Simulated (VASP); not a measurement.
# NaTcO3 (Pm-3m) in VASP: a series of runs

The runs below take NaTcO3 through single point, with PBEsol.

Everything below comes from runs of VASP 6.6.1. Logs are shortened: lines on timing, memory, paths and dates and some standing lists are left out, and cuts for length are marked.

## (1) Starting point

Symmetry: Pm-3m, No. 221, cubic system. Conventional cell: a = 3.815 Å, b = 3.815 Å, c = 3.815 Å, α = 90.00°, β = 90.00°, γ = 90.00°. Around Na (site symmetry m-3m) lie 12 O at 2.70 Å. Tc (site symmetry m-3m) is surrounded by 6 O at 1.91 Å. Around O (site symmetry 4/mmm) lie 2 Tc at 1.91 Å.

The cell comes from a database or a generator and needn't be the stable form of this composition.

## (2) Single point, PBEsol

The input, INCAR:

```
PREC = Accurate
ENCUT = 520
EDIFF = 1E-7
ISMEAR = 0
SIGMA = 0.15
LREAL = F
LASPH = T
NELM = 80
ALGO = Normal
ISIF = 2
LWAVE = F
LCHARG = F
GGA = PS
NBANDS = 27
```

The input, KPOINTS:

```
Automatic mesh
0
Gamma
  7 7 7
```

The input, POSCAR:

```
NaTcO3
1.0
    3.8153700000      0.0000000000      0.0000000000
    0.0000000000      3.8153700000      0.0000000000
    0.0000000000      0.0000000000      3.8153700000
Na Tc O
1 1 3
Direct
    0.0000000000      0.0000000000      0.0000000000
    0.5000000000      0.5000000000      0.5000000000
    0.5000000000      0.5000000000      0.0000000000
    0.5000000000      0.0000000000      0.5000000000
    0.0000000000      0.5000000000      0.5000000000
```

Potentials or basis: VASP PAW PBE potentials, release 64 (Na_pv, Tc_pv, O).

Command:

```
$ cat potpaw_PBE.64/Na_pv/POTCAR potpaw_PBE.64/Tc_pv/POTCAR potpaw_PBE.64/O/POTCAR > POTCAR
$ mpirun -np 1 vasp_std > vasp.out
```

OUTCAR:

```text
PREC = Accurate
   ENCUT = 520
   EDIFF = 1E-7
   ISMEAR = 0
   LREAL = F
   LASPH = T
   NELM = 80
   ISIF = 2
   GGA = PS

 ion  position               nearest neighbor table
   1  0.000  0.000  0.000-
   2  0.500  0.500  0.500-   3 1.91   4 1.91   5 1.91   3 1.91   4 1.91   5 1.91
   3  0.500  0.500  0.000-   2 1.91   2 1.91
   4  0.500  0.000  0.500-   2 1.91   2 1.91
   5  0.000  0.500  0.500-   2 1.91   2 1.91

  LATTYP: Found a simple cubic cell.
 ALAT       =     3.8153700000

  Lattice vectors:

 A1 = (   3.8153700000,   0.0000000000,   0.0000000000)
 A2 = (   0.0000000000,   3.8153700000,   0.0000000000)
 A3 = (   0.0000000000,   0.0000000000,   3.8153700000)

Analysis of symmetry for initial positions (statically):
=====================================================================
 Subroutine PRICEL returns:
 Original cell was already a primitive cell.

 Routine SETGRP: Setting up the symmetry group for a
 simple cubic supercell.

 Subroutine GETGRP returns: Found 48 space group operations
 (whereof 48 operations were pure point group operations)
 out of a pool of 48 trial point group operations.

The static configuration has the point symmetry O_h .

Analysis of symmetry for dynamics (positions and initial velocities):
=====================================================================
 Subroutine PRICEL returns:
 Original cell was already a primitive cell.

 Routine SETGRP: Setting up the symmetry group for a
 simple cubic supercell.

 Subroutine GETGRP returns: Found 48 space group operations
 (whereof 48 operations were pure point group operations)
 out of a pool of 48 trial point group operations.

The dynamic configuration has the point symmetry O_h .

 Subroutine INISYM returns: Found 48 space group operations
 (whereof 48 operations are pure point group operations),
 and found     1 'primitive' translations

----------------------------------------------------------------------------------------

                                     Primitive cell

  volume of cell :      55.5405

  direct lattice vectors                    reciprocal lattice vectors
     3.815370000  0.000000000  0.000000000     0.262097778  0.000000000  0.000000000
     0.000000000  3.815370000  0.000000000     0.000000000  0.262097778  0.000000000
[... 84 lines left out ...]
   ENCUT  =  520.0 eV  38.22 Ry    6.18 a.u.   7.09  7.09  7.09*2*pi/ulx,y,z
   NELM   =     80;   NELMIN=  2; NELMDL= -5     # of ELM steps
   EDIFF  = 0.1E-06   stopping-criterion for ELM
   LREAL  =      F    real-space projection
   EDIFFG = 0.1E-05   stopping-criterion for IOM
   NSW    =      0    number of steps for IOM
   IBRION =     -1    ionic relax: 0-MD 1-quasi-New 2-CG
   NFREE  =      0    steps in history (QN), initial steepest desc. (CG)
   ISIF   =      2    stress and relaxation
   ISYM   =      2    0-nonsym 1-usesym 2-fastsym
   POTIM  = 0.5000    time-step for ionic-motion
   TEBEG  =    0.0;   TEEND  =   0.0 temperature during run
   PSTRESS=    0.0 pullay stress
   NELECT =      38.0000    total number of electrons
   NUPDOWN=      -1.0000    fix difference up-down
   EMIN   =  10.00;   EMAX   =-10.00  energy-range for DOS
   EFERMI =   0.00;   METHOD = LEGACY
   ISMEAR =     0;   SIGMA  =   0.15  broadening in eV -4-tet -1-fermi 0-gaus
   EFERMI_NEDOS =   21; number of points for ismear=-14 and -15
   IALGO  =     38    algorithm
   IMIX   =      4    mixing-type and parameters
     AMIX     =   0.40;   BMIX     =  1.00
     AMIX_MAG =   1.60;   BMIX_MAG =  1.00
  volume/ion in A,a.u.               =      11.11        74.96
  Fermi-wavevector in a.u.,A,eV,Ry     =   1.442556  2.726036 28.313289  2.080968
  Thomas-Fermi vector in A             =   2.561063
   LORBIT       =      0    0 simple, 1 ext, 2 COOP (PROOUT), +10 PAW based schemes
   GGA     = PS    functional components
   LHFCALC =     F    Hartree Fock is set to
   AEXX    =    0.0000 exact exchange contribution
   IVDW    =     0    specifies the selected vdW correction
   LEPSILON=     F    determine dielectric tensor
   LRPA    =     F    only Hartree local field effects (RPA)
 non-spin polarized calculation
 Gauss-broadening in eV      SIGMA  =   0.15
  energy-cutoff  :      520.00
  volume of cell :       55.54
 maximum number of plane-waves:      1506
   NGX = 15   NGY = 15   NGZ = 15

 number of electron      37.9999976 magnetization

 Free energy of the ion-electron system (eV)
  ---------------------------------------------------
  ext. energy  EPLUGINS =         0.00000000
  ---------------------------------------------------
  free energy    TOTEN  =       -36.72075224 eV

  energy without entropy =      -36.67301012  energy(sigma->0) =      -36.69688118

 E-fermi :   5.6045     XC(G=0): -11.1421

 val. band max:        5.5957462524   @ k =   0.2857   0.1429   0.0000
 cond. band min:       5.6123567592   @ k =   0.4286   0.2857   0.1429
 fundamental gap:      0.0166105068
 Fermi energy:         5.6044501245

 k-point     1 :       0.0000    0.0000    0.0000
  band No.  band energies     occupation
      1     -35.4950      2.00000
      2     -35.4950      2.00000
      3     -35.4950      2.00000
      4     -17.7799      2.00000
      5     -17.7799      2.00000
      6     -17.7799      2.00000
[... 589 lines left out ...]
     26      15.9298      0.00000
     27      15.9298      0.00000

------------------------ aborting loop because EDIFF is reached ----------------------------------------

  FORCE on cell =-STRESS in cart. coord.  units (eV):
  Direction    XX          YY          ZZ          XY          YZ          ZX
  --------------------------------------------------------------------------------------
  -------------------------------------------------------------------------------------
  Total       -0.1889136     -0.1889136     -0.1889136      0.0000000      0.0000000     -0.0000000
  in kB       -5.4495894     -5.4495894     -5.4495894      0.0000000      0.0000000     -0.0000000
  external PRESSURE =      -5.4495894 kB  Pullay stress =       0.0000000 kB

 VOLUME and BASIS-vectors are now :
 -----------------------------------------------------------------------------
  energy-cutoff  :      520.00
  volume of cell :       55.54
      direct lattice vectors                 reciprocal lattice vectors
     3.815370000  0.000000000  0.000000000     0.262097778  0.000000000  0.000000000
     0.000000000  3.815370000  0.000000000     0.000000000  0.262097778  0.000000000
     0.000000000  0.000000000  3.815370000     0.000000000  0.000000000  0.262097778

 POSITION                                       TOTAL-FORCE (eV/Angst)
 -----------------------------------------------------------------------------------
      0.00000      0.00000      0.00000         0.000000      0.000000      0.000000
      1.90769      1.90769      1.90769         0.000000      0.000000      0.000000
      1.90769      1.90769      0.00000         0.000000      0.000000      0.000000
      1.90769      0.00000      1.90769         0.000000      0.000000      0.000000
      0.00000      1.90769      1.90769         0.000000      0.000000      0.000000
 -----------------------------------------------------------------------------------
    total drift:                                0.000000      0.000000      0.000000

  FREE ENERGIE OF THE ION-ELECTRON SYSTEM (eV)
  ---------------------------------------------------
  free  energy   TOTEN  =       -36.7207522429 eV

  energy  without entropy=      -36.6730101171  energy(sigma->0) =      -36.69688118
```

It took 14 s on 1 thread of AMD EPYC 9R45 (Zen 5), shared host; peak memory 0.14 GiB.

Results:

```yaml
Free_energy: -36.7208 eV
Pressure: -0.5 GPa
Band_gap_on_the_k_mesh: none (metal or under the smearing width)
```

Levels at points of the mesh, in eV from the Fermi level:
| k point | band 15 | band 16 | band 17 | band 18 | band 19 | band 20 | band 21 | band 22 | band 23 | band 24 |
| --- | --- | --- | --- | --- | --- | --- | --- | --- | --- | --- |
| (0.00, 0.00, 0.00) | -3.17 | -2.89 | -2.89 | -2.89 | -2.41 | -2.41 | -2.41 | 1.29 | 1.29 | 3.56 |

Caveat: the PAW data sets were made with another functional, which shifts forces and pressure a little.

## (3) Single point, PBEsol

The input, INCAR:

```
SYSTEM = NaTcO3
ALGO     = Normal         ! electronic algorithm
EDIFF    = 1E-7           ! SCF threshold, eV
ENCUT    = 520            ! plane-wave cutoff, eV
GGA      = PS             ! functional
ISIF     = 2              ! what is computed and relaxed
ISMEAR   = 0              ! smearing method
LASPH    = .TRUE.         ! aspherical terms in the spheres
LCHARG   = .FALSE.        ! write CHGCAR
LREAL    = .FALSE.        ! projectors in reciprocal space
LWAVE    = .FALSE.        ! write WAVECAR
NBANDS   = 27             ! bands
NELM     = 100            ! most SCF steps
PREC     = Accurate       ! precision mode
SIGMA    = 0.15           ! smearing width, eV
```

The input, KPOINTS:

```
k-points
0
G
  7 7 7
  0 0 0
```

POSCAR is that of step 2.

Potentials or basis: VASP PAW PBE potentials, release 64 (Na_pv, Tc_pv, O).

Command:

```
$ cat potpaw_PBE.64/Na_pv/POTCAR potpaw_PBE.64/Tc_pv/POTCAR potpaw_PBE.64/O/POTCAR > POTCAR
$ mpirun -np 1 vasp_std > vasp.out
```

It took 14 s on 1 thread of AMD EPYC 9R45 (Zen 5), shared host; peak memory 0.14 GiB.

Results (log left out):

```yaml
Free_energy: -36.7208 eV
Pressure: -0.5 GPa
Band_gap_on_the_k_mesh: none (metal or under the smearing width)
```

Levels at points of the mesh, in eV from the Fermi level:
```csv
k point,band 16,band 17,band 18,band 19,band 20,band 21,band 22,band 23
"(0.00, 0.00, 0.00)",-2.89,-2.89,-2.89,-2.41,-2.41,-2.41,1.29,1.29
```

Caveat: the PAW data sets were made with another functional, which shifts forces and pressure a little.
